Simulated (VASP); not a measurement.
# KLuS2 (R-3m) in VASP: a series of runs, part 2 of 2

VASP 6.6.1. Earlier steps stand in the parts before.

## Step 3: Electric field gradients, LDA (equal xx and yy strain of +1 %)

Input file INCAR:

```
SYSTEM = KLuS2
ALGO = Normal ; EDIFF = 1E-8
ENCUT = 520 ; GGA = CA
ISIF = 2 ; ISMEAR = -1
LASPH = .True. ; LCHARG = .False.
LEFG = .True. ; LREAL = .False.
LWAVE = .False. ; NBANDS = 31
NELM = 60 ; PREC = Accurate
SIGMA = 0.01
```

Input file KPOINTS:

```
k-points
0
Gamma
  7 7 7
  0 0 0
```

Input file POSCAR:

```
KLuS2
1.0
    1.9942462422      1.1513786048      7.2903300000
   -1.9942462422      1.1513786048      7.2903300000
    0.0000000000     -2.3027572094      7.2903300000
K Lu S
1 1 2
Direct
    0.0000000000      0.0000000000      0.0000000000
    0.5000000000      0.5000000000      0.5000000000
    0.2336900000      0.2336900000      0.2336900000
    0.7663100000      0.7663100000      0.7663100000
```

Potentials or basis: VASP PAW PBE potentials, release 64 (K_sv, Lu, S).

Started as:

```bash
$ cat potpaw_PBE.64/K_sv/POTCAR potpaw_PBE.64/Lu/POTCAR potpaw_PBE.64/S/POTCAR > POTCAR
$ mpirun -np 1 vasp_std > vasp.out
```

OUTCAR:

```text
SYSTEM = KLuS2
   EDIFF = 1E-8
   ENCUT = 520
   GGA = CA
   ISIF = 2
   ISMEAR = -1
   LASPH = .True.
   LREAL = .False.
   NELM = 60
   PREC = Accurate

 ion  position               nearest neighbor table
   1  0.000  0.000  0.000-   4 3.17   3 3.17   4 3.17   4 3.17   3 3.17   3 3.17
   2  0.500  0.500  0.500-   3 2.73   4 2.73   3 2.73   3 2.73   4 2.73   4 2.73
   3  0.234  0.234  0.234-   2 2.73   2 2.73   2 2.73   1 3.17   1 3.17   1 3.17
   4  0.766  0.766  0.766-   2 2.73   2 2.73   2 2.73   1 3.17   1 3.17   1 3.17

  LATTYP: Found a trigonal (rhomboedric) cell.
 ALAT       =     7.6453647575
 COS(alpha) =     0.8639209904

  Lattice vectors:

 A1 = (   1.9942462422,   1.1513786048,   7.2903300000)
 A2 = (  -1.9942462422,   1.1513786048,   7.2903300000)
 A3 = (   0.0000000000,  -2.3027572094,   7.2903300000)

Analysis of symmetry for initial positions (statically):
=====================================================================
 Subroutine PRICEL returns:
 Original cell was already a primitive cell.

 Routine SETGRP: Setting up the symmetry group for a
 trigonal (rhombohedral) supercell.

 Subroutine GETGRP returns: Found 12 space group operations
 (whereof 12 operations were pure point group operations)
 out of a pool of 12 trial point group operations.

The static configuration has the point symmetry D_3d.

Analysis of symmetry for dynamics (positions and initial velocities):
=====================================================================
 Subroutine PRICEL returns:
 Original cell was already a primitive cell.

 Routine SETGRP: Setting up the symmetry group for a
 trigonal (rhombohedral) supercell.

 Subroutine GETGRP returns: Found 12 space group operations
 (whereof 12 operations were pure point group operations)
 out of a pool of 12 trial point group operations.

The dynamic configuration has the point symmetry D_3d.

 Subroutine INISYM returns: Found 12 space group operations
 (whereof 12 operations are pure point group operations),
 and found     1 'primitive' translations

----------------------------------------------------------------------------------------

                                     Primitive cell

  volume of cell :     100.4374

  direct lattice vectors                    reciprocal lattice vectors
     1.994246242  1.151378605  7.290330000     0.250721295  0.144754007  0.045722667
    -1.994246242  1.151378605  7.290330000    -0.250721295  0.144754007  0.045722667
     0.000000000 -2.302757209  7.290330000     0.000000000 -0.289508014  0.045722667

  length of vectors
     7.645364757  7.645364757  7.645364757     0.293096320  0.293096320  0.293096320

  position of ions in fractional coordinates (direct lattice)
     0.000000000  0.000000000  0.000000000
     0.500000000  0.500000000  0.500000000
     0.233690000  0.233690000  0.233690000
[... 90 lines left out ...]
   PSTRESS=    0.0 pullay stress
   NELECT =      46.0000    total number of electrons
   NUPDOWN=      -1.0000    fix difference up-down
   EMIN   =  10.00;   EMAX   =-10.00  energy-range for DOS
   EFERMI =   0.00;   METHOD = LEGACY
   ISMEAR =    -1;   SIGMA  =   0.01  broadening in eV -4-tet -1-fermi 0-gaus
   EFERMI_NEDOS =   21; number of points for ismear=-14 and -15
   IALGO  =     38    algorithm
   IMIX   =      4    mixing-type and parameters
     AMIX     =   0.40;   BMIX     =  1.00
     AMIX_MAG =   1.60;   BMIX_MAG =  1.00
  volume/ion in A,a.u.               =      25.11       169.45
  Fermi-wavevector in a.u.,A,eV,Ry     =   1.261912  2.384667 21.666207  1.592421
  Thomas-Fermi vector in A             =   2.395347
   LORBIT       =      0    0 simple, 1 ext, 2 COOP (PROOUT), +10 PAW based schemes
   GGA     = CA    functional components
   LHFCALC =     F    Hartree Fock is set to
   AEXX    =    0.0000 exact exchange contribution
   IVDW    =     0    specifies the selected vdW correction
   LEPSILON=     F    determine dielectric tensor
   LRPA    =     F    only Hartree local field effects (RPA)
 non-spin polarized calculation
  energy-cutoff  :      520.00
  volume of cell :      100.44
 maximum number of plane-waves:      2739
 NGX is ok and might be reduce to    60
   NGX = 29   NGY = 29   NGZ = 29

 number of electron      46.0000005 magnetization

 Free energy of the ion-electron system (eV)
  ---------------------------------------------------
  ext. energy  EPLUGINS =         0.00000000
  ---------------------------------------------------
  free energy    TOTEN  =       -23.38038893 eV

  energy without entropy =      -23.38038893  energy(sigma->0) =      -23.38038893

 E-fermi :   1.5677     XC(G=0):  -9.6599

 val. band max:        1.3763554297   @ k =   0.0000   0.0000   0.0000
 cond. band min:       3.5469984369   @ k =  -0.4286  -0.4286   0.1429
 fundamental gap:      2.1706430072
 Fermi energy:         1.5676893478

 k-point     1 :       0.0000    0.0000    0.0000
  band No.  band energies     occupation
      1     -53.4515      2.00000
      2     -27.3018      2.00000
      3     -24.3660      2.00000
      4     -24.2627      2.00000
      5     -24.2627      2.00000
      6     -11.2600      2.00000
[... 805 lines left out ...]
     30       7.7596      0.00000
     31       8.3602      0.00000

 [... further k-points ...]

------------------------ aborting loop because EDIFF is reached ----------------------------------------

  FORCE on cell =-STRESS in cart. coord.  units (eV):
  Direction    XX          YY          ZZ          XY          YZ          ZX
  --------------------------------------------------------------------------------------
  -------------------------------------------------------------------------------------
  Total       -2.9768800     -2.9768800     -2.5778144     -0.0000000     -0.0000000     -0.0000000
  in kB      -47.4871964    -47.4871964    -41.1213016     -0.0000000     -0.0000000     -0.0000000
  external PRESSURE =     -45.3652315 kB  Pullay stress =       0.0000000 kB

 VOLUME and BASIS-vectors are now :
 -----------------------------------------------------------------------------
  energy-cutoff  :      520.00
  volume of cell :      100.44
      direct lattice vectors                 reciprocal lattice vectors
     1.994246242  1.151378605  7.290330000     0.250721295  0.144754007  0.045722667
    -1.994246242  1.151378605  7.290330000    -0.250721295  0.144754007  0.045722667
     0.000000000 -2.302757209  7.290330000     0.000000000 -0.289508014  0.045722667

 POSITION                                       TOTAL-FORCE (eV/Angst)
 -----------------------------------------------------------------------------------
      0.00000      0.00000      0.00000         0.000000      0.000000      0.000000
      0.00000      0.00000     10.93549         0.000000      0.000000      0.000000
      0.00000      0.00000      5.11103         0.000000     -0.000000     -0.338251
      0.00000      0.00000     16.75996         0.000000      0.000000      0.338251
 -----------------------------------------------------------------------------------
    total drift:                                0.000000      0.000000     -0.000000

  FREE ENERGIE OF THE ION-ELECTRON SYSTEM (eV)
  ---------------------------------------------------
  free  energy   TOTEN  =       -23.3803889277 eV

  energy  without entropy=      -23.3803889276  energy(sigma->0) =      -23.38038893

 Electric field gradients (V/A^2)
---------------------------------------------------------------------
 ion       V_xx      V_yy      V_zz      V_xy      V_xz      V_yz
---------------------------------------------------------------------
   1       9.018     9.018   -18.037     0.000    -0.000    -0.000
   2     -16.480   -16.480    32.961    -0.000     0.000    -0.000
   3       1.835     1.835    -3.669     0.000     0.000    -0.000
   4       1.835     1.835    -3.669     0.000    -0.000    -0.000
---------------------------------------------------------------------

 Electric field gradients after diagonalization (V/A^2)
 (convention: |V_zz| > |V_xx| > |V_yy|)
----------------------------------------------------------------------
 ion       V_xx      V_yy      V_zz     asymmetry (V_yy - V_xx)/ V_zz
----------------------------------------------------------------------
   1       9.018     9.018   -18.037       0.000
   2     -16.480   -16.480    32.961       0.000
   3       1.835     1.835    -3.669       0.000
   4       1.835     1.835    -3.669       0.000
----------------------------------------------------------------------

           NMR quadrupolar parameters

 Cq : quadrupolar parameter    Cq=e*Q*V_zz/h
 eta: asymmetry parameters     (V_yy - V_xx)/ V_zz
 Q  : nuclear electric quadrupole moment in mb (millibarn)
----------------------------------------------------------------------
 ion       Cq(MHz)       eta       Q (mb)
----------------------------------------------------------------------
   1      -0.044       0.000       1.000
   2       0.080       0.000       1.000
   3      -0.009       0.000       1.000
   4      -0.009       0.000       1.000
----------------------------------------------------------------------
```

OSZICAR:

```text
N       E                     dE             d eps       ncg     rms          rms(c)
DAV:   1     0.330720793293E+03    0.33072E+03   -0.19343E+04  3908   0.391E+03
DAV:   2     0.173435438262E+02   -0.31338E+03   -0.29597E+03  3304   0.630E+02
DAV:   3    -0.213616088012E+02   -0.38705E+02   -0.38093E+02  3668   0.124E+02
DAV:   4    -0.244102052094E+02   -0.30486E+01   -0.30279E+01  4657   0.328E+01
DAV:   5    -0.245101589529E+02   -0.99954E-01   -0.99819E-01  3958   0.441E+00    0.839E+00
DAV:   6    -0.233758049151E+02    0.11344E+01   -0.17756E+00  4363   0.724E+01    0.517E+00
DAV:   7    -0.234151116107E+02   -0.39307E-01   -0.26457E+00  3721   0.731E+00    0.333E+00
DAV:   8    -0.233826463058E+02    0.32465E-01   -0.32178E-01  3908   0.584E+00    0.138E+00
DAV:   9    -0.233798575840E+02    0.27887E-02   -0.22128E-02  3972   0.216E+00    0.188E-01
DAV:  10    -0.233802979175E+02   -0.44033E-03   -0.35741E-03  4017   0.290E-01    0.137E-01
DAV:  11    -0.233803824444E+02   -0.84527E-04   -0.23603E-04  4355   0.154E-01    0.436E-02
DAV:  12    -0.233803868148E+02   -0.43704E-05   -0.82970E-05  4419   0.958E-02    0.118E-02
DAV:  13    -0.233803886492E+02   -0.18344E-05   -0.14423E-05  3856   0.224E-02    0.588E-03
DAV:  14    -0.233803889051E+02   -0.25596E-06   -0.99127E-07  3613   0.556E-03    0.215E-03
DAV:  15    -0.233803889149E+02   -0.97752E-08   -0.27298E-07  4130   0.504E-03    0.982E-04
DAV:  16    -0.233803889281E+02   -0.13191E-07   -0.61463E-08  3412   0.152E-03    0.507E-04
DAV:  17    -0.233803889277E+02    0.45839E-09   -0.46149E-09  2232   0.410E-04
   1 F= -.23380389E+02 E0= -.23380389E+02  d E =-.143676E-10
```

stdout:

```text
POSCAR found type information on POSCAR K LuS
 POSCAR found :  3 types and       4 ions
 scaLAPACK will be used
 -----------------------------------------------------------------------------
|                                                                             |
|                                                                             |
|     You enforced a specific xc type in the INCAR file but a different       |
|     I HOPE YOU KNOW WHAT YOU ARE DOING!                                     |
|                                                                             |
 -----------------------------------------------------------------------------

 LDA part: xc-table for (Slater(with rela. corr.)+CA(PZ))
 , standard interpolation
 POSCAR, INCAR and KPOINTS ok, starting setup
 FFT: planning ... GRIDC
 FFT: planning ... GRID_SOFT
 FFT: planning ... GRID
 WAVECAR not read
 entering main loop
ion   1

ion   2

ion   3

ion   4
```

It took 6.6 min on 1 thread of AMD EPYC 9R45 (Zen 5), shared host; peak memory 0.42 GiB.

What came out:

```
Free energy                             : -23.3804 eV
Pressure                                : -4.5 GPa
Largest force                           : 0.338 eV/Å
Band gap on the k mesh                  : 2.17 eV (least direct gap 2.98 eV)
Largest electric field gradient by atom : K -18.0; Lu +33.0; S -3.7 V/Å²
```

Forces in eV/Å, atoms in the order of the input:
```
K    0.000  0.000  0.000
Lu   0.000  0.000  0.000
S    0.000  0.000 -0.338
S    0.000  0.000  0.338
```

Levels at points of the mesh, in eV from the valence-band top:
| k point | band 21 | band 22 | band 23 | band 24 | band 25 | band 26 |
| --- | --- | --- | --- | --- | --- | --- |
| (0.00, 0.00, 0.00) | -0.29 | 0.00 | 0.00 | 3.28 | 3.51 | 3.51 |

Electric field gradients, principal values (V/Å²):
```
atom    least   middle  greatest (by size)
 1 K    9.018    9.018             -18.037
2 Lu  -16.480  -16.480              32.961
 3 S    1.835    1.835              -3.669
 4 S    1.835    1.835              -3.669
```

Caveat: the cell differs from its parent crystal (equal xx and yy strain of +1 %); the cell stands under tension; without QUAD_EFG the Cq values of the log hold for a quadrupole moment of 1 mb, not for the nuclei; the PAW data sets were made with another functional, which shifts forces and pressure a little; spin-orbit coupling is left out, which moves the levels of the heavy elements. A k mesh can miss the band edges.
